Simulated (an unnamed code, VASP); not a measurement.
**Bi2Te3 (Tellurobismuthite): VASP beside the unnamed code**

One calculation is typed for both programs; each brings its own data sets and cutoff. How far apart do they land?

Program: the unnamed code. Level of theory: plane waves, with VASP 6.6.1 beside it; band structure at LDA, band structure at PBEsol and band structure at r2SCAN. Results are calculated unless marked as measured.

## (1) Set-up

The structure is trigonal, space group R-3m (No. 166). The conventional cell has a = 4.386 Å, b = 4.386 Å, c = 30.497 Å, α = 90.00°, β = 90.00°, γ = 120.00°. Nearest to Bi lie 6 Te at 3.07 to 3.25 Å. Te has 6 Bi at 3.25 Å nearest. Nearest to Te lie 3 Bi at 3.07 Å. Farther neighbours and most contacts between anions are not listed.

## (2) the unnamed code: band structure, LDA

The unnamed code runs on its default PAW (the set named soft_2) files.

Levels along a path test the potential and the projectors away from the mesh points.

File input.yaml:

```yaml
crystal:
  lattice:
    - [2.193, 1.2661291403, 10.1656666667]
    - [-2.193, 1.2661291403, 10.1656666667]
    - [0.0, -2.5322582807, 10.1656666667]
  atoms:
    - { symbol: Bi, position: [0.4, 0.4, 0.4] }
    - { symbol: Bi, position: [0.6, 0.6, 0.6] }
    - { symbol: Te, position: [0.0, 0.0, 0.0] }
    - { symbol: Te, position: [0.2095, 0.2095, 0.2095] }
    - { symbol: Te, position: [0.7905, 0.7905, 0.7905] }
hamiltonian:
  xc: lda
  pseudopotentials: { kind: paw }
kpoints:
  mp_grid: { grid: [4, 4, 4] }
  band_path:
    path:
      - [0.0, 0.0, 0.0]
      - [0.13333, 0.0, 0.0]
      - [0.3, 0.0, 0.0]
      - [0.46667, 0.0, 0.0]
      - [0.5, 0.0354, -0.0354]
      - [0.5, 0.0944, -0.0944]
      - [0.5, 0.15341, -0.15341]
      - [0.77993, 0.5, 0.22007]
      - [0.67226, 0.5, 0.32774]
      - [0.5646, 0.5, 0.4354]
      - [0.46667, 0.46667, 0.46667]
      - [0.3, 0.3, 0.3]
      - [0.13333, 0.13333, 0.13333]
      - [0.0, 0.0, 0.0]
      - [0.11283, 0.0, -0.11283]
      - [0.2031, 0.0, -0.2031]
      - [0.31594, 0.0, -0.31594]
      - [0.6292, 0.3708, 0.0]
      - [0.57536, 0.42464, 0.0]
      - [0.52153, 0.47847, 0.0]
      - [0.52153, 0.52153, 0.0236]
      - [0.57536, 0.57536, 0.0826]
      - [0.6292, 0.6292, 0.14161]
      - [0.65073, 0.65073, 0.19854]
      - [0.5969, 0.5969, 0.30621]
      - [0.54307, 0.54307, 0.41387]
      - [0.5, 0.0, 0.0]
      - [0.60766, 0.11283, 0.11283]
      - [0.71533, 0.22567, 0.22567]
      - [0.82299, 0.3385, 0.3385]
    npoints: 1
scf:
  occupations: { method: gaussian, width: 0.02 }
  n_extra_bands: 8
output:
  forces: true
  stress: true
  eigenvalues: true
```

Command:

```
$ dft run input.yaml --threads 2 --pin off --max-ram 4608MiB --backend cpu --events-out ev --progress --plain --runs-dir out
```

Numbers of over 12 decimals in the logs are rounded to 6 here.

The program printed:

```text
basis.fft_grid_basis auto: the FFT boxes are laid along the combinations [[1, 0, -1], [0, 1, -1], [0, 0, 1]] of the cell's own vectors, 4.386, 4.386 and 10.476 Å long. The dense box has 30×30×72 points. Along the cell's own vectors, as sized, it would have 72×72×72, 5.76 times as many. Of the 12 symmetry operations that the crystal satisfies within crystal.symmetry.tolerance (time reversal apart; of a slab, those tha [...]
scf.n_extra_bands = 8 over 39 filled bands (N_el = 78.0): the run solves 47 bands
Engine: dft, aarch64-unknown-linux-gnu
Pseudopotentials: kind: paw
Pseudopotential: Bi, paw, valence charge 15, recommended cutoff 420 eV (normal), Bi.paw
Pseudopotential: Te, paw, valence charge 16, recommended cutoff 420 eV (normal), Te.paw
Functional definition: SPW92
  exchange = slater_x
  correlation = pw_c
Crystal: 5 atoms, lattice volume = 169.357 Å³
Basis set: ecut = 420 eV, 3345 PW (Γ), FFT grids on a1−a3, a2−a3, a3
Bands: 47, of which v1, the nominal top of the filled ones, is band 39 counted from 1 (38 counted from 0)
Symmetry: 12 space group operations
Space group: R-3m (ITA 166), of the structure as read, at distance tolerance 5.5e-5 Å
k-points: 13 of 64
Non-local potential: Bi, projectors of the file, l = 0: 2, l = 1: 2, l = 2: 2, l = 3: 2
Non-local potential: Te, projectors of the file, l = 0: 2, l = 1: 2, l = 2: 2, l = 3: 2
PAW form: soft (Blöchl's): semilocal exchange-correlation on the pseudo side does not see the compensation charge
PAW frozen core: Bi, regenerated for the run's functional, and the local potential with it (the file was generated under x = pbe(κ = 0.804, μ = 0.219515), c = pbe(β = 0.066725))
PAW frozen core: Te, regenerated for the run's functional, and the local potential with it (the file was generated under x = pbe(κ = 0.804, μ = 0.219515), c = pbe(β = 0.066725))
PAW one-centre angular grid: Bi, 590 points (default); XC on 64 Gauss nodes
PAW one-centre angular grid: Te, 590 points (default); XC on 64 Gauss nodes
Initial density: superposition of atomic densities (neutral atoms: chi_scale 0, normalization atom), corrected by the library's trained network
Initial wavefunctions: pseudopotential atomic-orbital guess
Functional: x = slater, c = lda
SCF iter   1: F=—  HF=-44654.370589 eV  |F-HF|=—  |Δ(HF+E_count)|=         —  Δρ=4.03e-3  dr2=2.07e-2  ethr=1.77e-3  ⟨swp⟩=9.0  Hψ=2673  notcnv=0
preconditioner: auto → Resta (q_TF=auto, 2.398 Å⁻¹)  ε∞=4.2  [insulator: Δε(μ)=0.194 eV  Ē_g=8.413 eV  σ=0.020 eV  W_gap=1.00  n_scr=42 (ndim 8)  ℏωp=15.1 eV  f_vac=0.015  D(μ)=0.00/eV (n_scr^D=0)  ε∞_Penn≈4.2]
SCF iter   2: F=—  HF=-44654.362793 eV  |F-HF|=—  |Δ(HF+E_count)|=   7.80e-3  Δρ=2.16e-3  dr2=4.46e-3  ethr=2.66e-5  ⟨swp⟩=3.0  Hψ=1108  notcnv=0  defer=25
SCF iter   3: F=—  HF=-44654.361979 eV  |F-HF|=—  |Δ(HF+E_count)|=   8.14e-4  Δρ=7.21e-4  dr2=2.18e-3  ethr=5.71e-6  ⟨swp⟩=2.4  Hψ=1070  notcnv=0  defer=25
SCF iter   4: F=—  HF=-44654.361711 eV  |F-HF|=—  |Δ(HF+E_count)|=   2.68e-4  Δρ=1.90e-4  dr2=8.70e-5  ethr=2.79e-6  ⟨swp⟩=1.8  Hψ=630  notcnv=0  defer=25
SCF iter   5: F=—  HF=-44654.361686 eV  |F-HF|=—  |Δ(HF+E_count)|=   2.45e-5  Δρ=4.02e-5  dr2=4.27e-6  ethr=1.12e-7  ⟨swp⟩=3.0  Hψ=1125  notcnv=0  defer=25
SCF iter   6: F=—  HF=-44654.361685 eV  |F-HF|=—  |Δ(HF+E_count)|=   1.22e-6  Δρ=1.30e-5  dr2=2.65e-7  ethr=5.47e-9  ⟨swp⟩=2.0  Hψ=897  notcnv=0  defer=25
SCF iter   7: F=-44654.361685 eV  HF=-44654.361685 eV  |F-HF|=1.41e-8  |Δ(HF+E_count)|=   6.26e-8  Δρ=3.29e-6  dr2=2.75e-8  ethr=1.28e-10  ⟨swp⟩=10.6  Hψ=2913  notcnv=0
SCF 1 converged in 7 iterations: F = -44654.361685 eV  dr2 = 2.75e-8
  greatest PAW one-centre occupation: 0.999 electrons in one spin orbital (limit 2), on the Te atom at site 4 (counted from 0), in its partial waves of l = 2
NSCF: frozen V_eff on 30 k-points
SCF converged after 7 iterations
Free energy (F): -44654.361685 eV
Harris-Foulkes:  -44654.361685 eV  (|F-HF|=1.41e-8)
Internal energy: -44654.361685 eV  (E = F + TS)
E sigma→0 (E₀):  -44654.361685 eV
Fermi energy:    9.078576 eV
--- Per-component energies (eV) ---
  E_band       = -1011.769780
  E_kinetic    = 1149.428149
  E_local      = -6895.093606  (includes V_loc(G=0)·N_el)
  E_nonlocal   = 215.400831
  E_hartree    = 3424.320396
  E_xc         = -673.402472
  E_vxc        = -604.720815  (∫ρ·V_xc dr)
  E_paw        = -34235.015843  (= ΣΔE_a)
  E_vpaw       = -1725.416392  (= ΣTr[D̂ρ^β])
  E_aug_tail   = -0.001682  (compensation charges beyond the density's cutoff)
  E_ewald      = -7642.023672
  E_core_change = 2.026214  (= ΣΔE_core)
  E_smearing   = -0.000000  (= −TS)
  E_closure    = -0.000000  (closes the sum)
  Σ components = -44654.361685   (vs F -44654.361685, Δ=0.00e0)
--- Forces (eV/Å), atoms counted from 1 ---
  atom   1  Bi     0.00000000    -0.00000000     0.05183230
  atom   2  Bi     0.00000000     0.00000000    -0.05183230
  atom   3  Te     0.00000000     0.00000000    -0.00000000
  atom   4  Te     0.00000000    -0.00000000     0.20575948
  atom   5  Te     0.00000000     0.00000000    -0.20575948
  max |Σ_I F_I| component: 2.78e-17 eV/Å
--- Stress (GPa, compression-positive) ---
       -1.618521       0.000000      -0.000000
        0.000000      -1.618521       0.000000
       -0.000000       0.000000      -2.203973
  P = ⅓ Tr σ = -1.8137 GPa (-18.137 kbar)
--- Band table (eV; the first three rows and the last of 13) ---
  k-point 0: bands = [... 35 lower, 7.2903, 8.1512, 8.1512, 8.9705, 9.1867, 9.6061, 9.6061, 10.9103, ... 4 higher]
  k-point 1: bands = [... 35 lower, 6.9430, 8.0307, 8.1069, 8.3643, 9.9458, 10.3647, 10.4167, 11.4459, ... 4 higher]
  k-point 2: bands = [... 35 lower, 6.0864, 6.5733, 8.1011, 8.4769, 9.4948, 10.0113, 11.6917, 11.7270, ... 4 higher]
  k-point 12: bands = [... 35 lower, 7.5817, 7.8588, 7.8588, 8.4953, 9.7864, 10.0938, 10.0938, 10.5961, ... 4 higher]
```

The job ended after 14 s (2 threads of Arm Neoverse N1, shared host; peak memory 0.44 GiB).

## (3) VASP: band structure, LDA

The same cell, functional (in two slightly different forms), mesh and smearing now go to VASP, with its own data sets and cutoff.

Lines of VASP's logs that name or quote its potential files are left out.

File INCAR:

```
SYSTEM = Bi2Te3
PREC = Accurate
ENCUT = 400
EDIFF = 1E-06
NELM = 100
ISMEAR = 0
SIGMA = 0.02
LREAL = .FALSE.
ALGO = Normal
GGA = CA
NBANDS = 39
LORBIT = 11
LWAVE = .FALSE.
LCHARG = .FALSE.
KPAR = 8
```

File POSCAR:

```
Bi2Te3
1.0
    2.1930000000      1.2661291403     10.1656666667
   -2.1930000000      1.2661291403     10.1656666667
    0.0000000000     -2.5322582807     10.1656666667
Bi Te
2 3
Direct
    0.4000000000      0.4000000000      0.4000000000
    0.6000000000      0.6000000000      0.6000000000
    0.0000000000      0.0000000000      0.0000000000
    0.2095000000      0.2095000000      0.2095000000
    0.7905000000      0.7905000000      0.7905000000
```

File KPOINTS:

```
Automatic mesh
0
Gamma
4 4 4
0 0 0
```

File KPOINTS_OPT:

```
Line mode
16
Line-mode
Reciprocal
  0.00000000   0.00000000   0.00000000 GAMMA
  0.50000000   0.00000000   0.00000000 L

  0.50000000   0.00000000   0.00000000 L
  0.50000000   0.17700839  -0.17700839 B1

  0.82299161   0.50000000   0.17700839 B
  0.50000000   0.50000000   0.50000000 Z

  0.50000000   0.50000000   0.50000000 Z
  0.00000000   0.00000000   0.00000000 GAMMA

  0.00000000   0.00000000   0.00000000 GAMMA
  0.33850420   0.00000000  -0.33850420 X

  0.66149580   0.33850420   0.00000000 Q
  0.50000000   0.50000000   0.00000000 F

  0.50000000   0.50000000   0.00000000 F
  0.66149580   0.66149580   0.17700839 P1

  0.66149580   0.66149580   0.17700839 P1
  0.50000000   0.50000000   0.50000000 Z

  0.50000000   0.00000000   0.00000000 L
  0.82299161   0.33850420   0.33850420 P
```

Potentials, in the order of the species: Bi_d and Te (PBE family, release 64).

Command:

```
$ mpirun -np 8 vasp_std
```

The program printed:

```text
[banner, memory and clock lines left out]
running    8 mpi-ranks, on    1 nodes
 distrk:  each k-point on    1 cores,    8 groups
 distr:  one band on    1 cores,    1 groups

 POSCAR found type information on POSCAR BiTe
 POSCAR found :  2 types and       5 ions
|                                                                             |
|           W    W    AA    RRRRR   N    N  II  N    N   GGGG   !!!           |
|           W    W   A  A   R    R  NN   N  II  NN   N  G    G  !!!           |
|           W    W  A    A  R    R  N N  N  II  N N  N  G       !!!           |
|           W WW W  AAAAAA  RRRRR   N  N N  II  N  N N  G  GGG   !            |
|           WW  WW  A    A  R   R   N   NN  II  N   NN  G    G                |
|           W    W  A    A  R    R  N    N  II  N    N   GGGG   !!!           |
|                                                                             |
|     For optimal performance we recommend to set                             |
|       NCORE = 2 up to number-of-cores-per-socket                            |
|     NCORE specifies how many cores store one orbital (NPAR=cpu/NCORE).      |
|     This setting can greatly improve the performance of VASP for DFT.       |
|     The default, NCORE=1 might be grossly inefficient on modern             |
|     multi-core architectures or massively parallel machines. Do your        |
|     Unfortunately you need to use the default for GW and RPA                |
|     calculations (for HF NCORE is supported but not extensively tested      |
|     yet).                                                                   |
|                                                                             |

|                                                                             |
|               ----> ADVICE to this user running VASP <----                  |
|                                                                             |
|     You enforced a specific xc type in the INCAR file but a different       |
|     [... a line on the potential file left out ...]
|     I HOPE YOU KNOW WHAT YOU ARE DOING!                                     |
|                                                                             |

 LDA part: xc-table for (Slater(with rela. corr.)+CA(PZ))
 , standard interpolation
 POSCAR, INCAR and KPOINTS ok, starting setup
 FFT: planning ... GRIDC
 FFT: planning ... GRID_SOFT
 FFT: planning ... GRID
 WAVECAR not read
 entering main loop
       N       E                     dE             d eps       ncg     rms          rms(c)
DAV:   1     0.397184015411E+03    0.39718E+03   -0.18276E+04  1022   0.980E+02
DAV:   2     0.199922005948E+02   -0.37719E+03   -0.35872E+03  1060   0.289E+02
DAV:   3    -0.203073733051E+02   -0.40300E+02   -0.38992E+02  1268   0.110E+02
DAV:   4    -0.219455673020E+02   -0.16382E+01   -0.16318E+01  1212   0.247E+01
DAV:   5    -0.220212293936E+02   -0.75662E-01   -0.75656E-01  1447   0.495E+00    0.757E+00
DAV:   6    -0.216789318657E+02    0.34230E+00   -0.34975E-01  1415   0.486E+00    0.537E+00
DAV:   7    -0.216726845961E+02    0.62473E-02   -0.19436E-01  1219   0.198E+00    0.119E+00
DAV:   8    -0.216705719410E+02    0.21127E-02   -0.25680E-02  1183   0.745E-01    0.492E-01
DAV:   9    -0.216700626252E+02    0.50932E-03   -0.31324E-03  1359   0.339E-01    0.281E-01
DAV:  10    -0.216700826443E+02   -0.20019E-04   -0.70298E-04  1193   0.142E-01    0.522E-02
DAV:  11    -0.216700826055E+02    0.38818E-07   -0.26087E-05  1191   0.289E-02    0.239E-02
DAV:  12    -0.216700845328E+02   -0.19273E-05   -0.92325E-06  1153   0.116E-02    0.121E-02
DAV:  13    -0.216700847501E+02   -0.21736E-06   -0.66452E-07   760   0.434E-03
   1 F= -.21670085E+02 E0= -.21670085E+02  d E =-.970296E-12
 Start KPOINTS_OPT (optional k-point list driver)
k-point batch [1-13\144]
       N       E                     dE             ncg
DAV:   1     0.122865396080E+04   -0.47407E+04     1014
DAV:   2    -0.361201579848E+04   -0.48407E+04     1066
DAV:   3    -0.416580922430E+04   -0.55379E+03     1205
DAV:   4    -0.418836287868E+04   -0.22554E+02     1220
DAV:   5    -0.418949273046E+04   -0.11299E+01     1461
DAV:   6    -0.418950724773E+04   -0.14517E-01     1340
DAV:   7    -0.418950773685E+04   -0.48912E-03     1477
DAV:   8    -0.418950774253E+04   -0.56804E-05     1212
DAV:   9    -0.418950774273E+04   -0.20298E-06      733
[...]
k-point batch [144-144\144]
       N       E                     dE             ncg
DAV:   1     0.140578681406E+05   -0.11166E+04       78
DAV:   2     0.136767741507E+05   -0.38109E+03       86
DAV:   3     0.136368285024E+05   -0.39946E+02       93
DAV:   4     0.136352969559E+05   -0.15315E+01       92
DAV:   5     0.136352072654E+05   -0.89691E-01      117
DAV:   6     0.136352064595E+05   -0.80593E-03      100
DAV:   7     0.136352064299E+05   -0.29538E-04      117
DAV:   8     0.136352064296E+05   -0.31689E-06       84
```

OUTCAR, selected parts (step 3):

```text
ion  position               nearest neighbor table
   1  0.400  0.400  0.400-   5 3.07   5 3.07   5 3.07   3 3.25   3 3.25   3 3.25
   2  0.600  0.600  0.600-   4 3.07   4 3.07   4 3.07   3 3.25   3 3.25   3 3.25
   3  0.000  0.000  0.000-   2 3.25   1 3.25   2 3.25   2 3.25   1 3.25   1 3.25
   4  0.209  0.209  0.209-   2 3.07   2 3.07   2 3.07   5 3.64   5 3.64   5 3.64
   5  0.791  0.791  0.791-   1 3.07   1 3.07   1 3.07   4 3.64   4 3.64   4 3.64

  LATTYP: Found a trigonal (rhomboedric) cell.
 ALAT       =    10.4763118882
 COS(alpha) =     0.9123624111

 Subroutine GETGRP returns: Found 12 space group operations
 (whereof 12 operations were pure point group operations)

The static configuration has the point symmetry D_3d.

 Found     13 irreducible k-points:

   k-points           NKPTS =     13   k-points in BZ     NKDIM =     13   number of bands    NBANDS=     39

   dimension x,y,z NGX =    70 NGY =   70 NGZ =   70
   dimension x,y,z NGXF=   140 NGYF=  140 NGZF=  140

   ENCUT  =  400.0 eV  29.40 Ry    5.42 a.u.  17.08 17.08 17.08*2*pi/ulx,y,z

   NELECT =      48.0000    total number of electrons

 k-points in reciprocal lattice and weights: Automatic mesh
   0.00000000  0.00000000  0.00000000       0.016
   0.25000000  0.00000000  0.00000000       0.094
   0.50000000  0.00000000  0.00000000       0.047
   0.25000000  0.25000000  0.00000000       0.094
   0.50000000  0.25000000  0.00000000       0.188
  -0.25000000  0.25000000  0.00000000       0.094
   0.50000000  0.50000000  0.00000000       0.047
   0.25000000  0.25000000  0.25000000       0.031
   0.50000000  0.25000000  0.25000000       0.094
  -0.25000000  0.25000000  0.25000000       0.094
   0.50000000  0.50000000  0.25000000       0.094
  -0.25000000  0.50000000  0.25000000       0.094
   0.50000000  0.50000000  0.50000000       0.016

 average (electrostatic) potential at core
       1-105.0964       2-105.0964       3 -87.8533       4 -88.0607       5 -88.0607

 E-fermi :   6.0209

 k-point     1 :       0.0000    0.0000    0.0000
  band No.  band energies     occupation
    ...
     20       4.2241      2.00000
     21       4.2241      2.00000
     22       5.0895      2.00000
     23       5.0895      2.00000
     24       5.9337      2.00000
     25       6.1364      0.00000
     26       6.5414      0.00000
     27       6.5414      0.00000
     28       7.8463      0.00000
     29       7.9998      0.00000
    ...

 k-point     2 :       0.2500    0.0000    0.0000
  band No.  band energies     occupation
    ...
     20       3.7047      2.00000
     21       3.8874      2.00000
     22       4.9700      2.00000
     23       5.0566      2.00000
     24       5.3142      2.00000
     25       6.8906      0.00000
     26       7.3055      0.00000
     27       7.3581      0.00000
     28       8.3942      0.00000
     29       8.4294      0.00000
    ...

 k-point     3 :       0.5000    0.0000    0.0000
  band No.  band energies     occupation
    ...
     20       2.7769      2.00000
     21       3.0134      2.00000
     22       3.5085      2.00000
     23       5.0392      2.00000
     24       5.4291      2.00000
     25       6.4354      0.00000
     26       6.9504      0.00000
     27       8.6441      0.00000
     28       8.6545      0.00000
     29       9.2377      0.00000
    ...

  Total       -1.4812351     -1.4812351     -2.0748619     -0.0000000      0.0000000      0.0000000
  in kB      -14.0129905    -14.0129905    -19.6289025     -0.0000000      0.0000000      0.0000000
  external PRESSURE =     -15.8849611 kB  Pullay stress =       0.0000000 kB

  energy-cutoff  :      400.00
  volume of cell :      169.36
      direct lattice vectors                 reciprocal lattice vectors
     2.193000000  1.266129140 10.165666667     0.227998176  0.131634808  0.032790111
    -2.193000000  1.266129140 10.165666667    -0.227998176  0.131634808  0.032790111
     0.000000000 -2.532258281 10.165666667     0.000000000 -0.263269617  0.032790111

 POSITION                                       TOTAL-FORCE (eV/Angst)
 -----------------------------------------------------------------------------------
      0.00000     -0.00000     12.19880         0.000000     -0.000000      0.025348
      0.00000     -0.00000     18.29820         0.000000      0.000000     -0.025348
      0.00000      0.00000      0.00000         0.000000     -0.000000     -0.000000
      0.00000     -0.00000      6.38912         0.000000     -0.000000      0.157984
      0.00000     -0.00000     24.10788         0.000000      0.000000     -0.157984
 -----------------------------------------------------------------------------------
    total drift:                                0.000000     -0.000000      0.000000

  FREE ENERGIE OF THE ION-ELECTRON SYSTEM (eV)
  ---------------------------------------------------
  free  energy   TOTEN  =       -21.6700847501 eV

  energy  without entropy=      -21.6700847501  energy(sigma->0) =      -21.67008475

 total charge
# of ion       s       p       d       tot
------------------------------------------
    1        1.591   1.152   9.950  12.693
    2        1.591   1.152   9.950  12.693
    3        1.396   1.961   0.023   3.379
    4        1.417   1.898   0.025   3.339
    5        1.417   1.898   0.025   3.339
--------------------------------------------------
tot          7.412   8.059  19.971  35.443

[... 3 further parts left out ...]
```

Spin-orbit coupling is off here; with elements this heavy it splits and shifts levels by tenths of an eV or more.

[end of part 1 of 3]

[Lines on the potential files, build, host, timing and source positions are cut from VASP's logs without a mark.]

[Logs are printed without paths, hosts, clocks, repeated set-up lines and the standing remarks that a program may print on its own settings, such as how far it seeks lower states.]

[Hosts, paths, dates, database ids (printed as entryN), source tags and the programs' standing remarks are cut or masked in the printed files.]
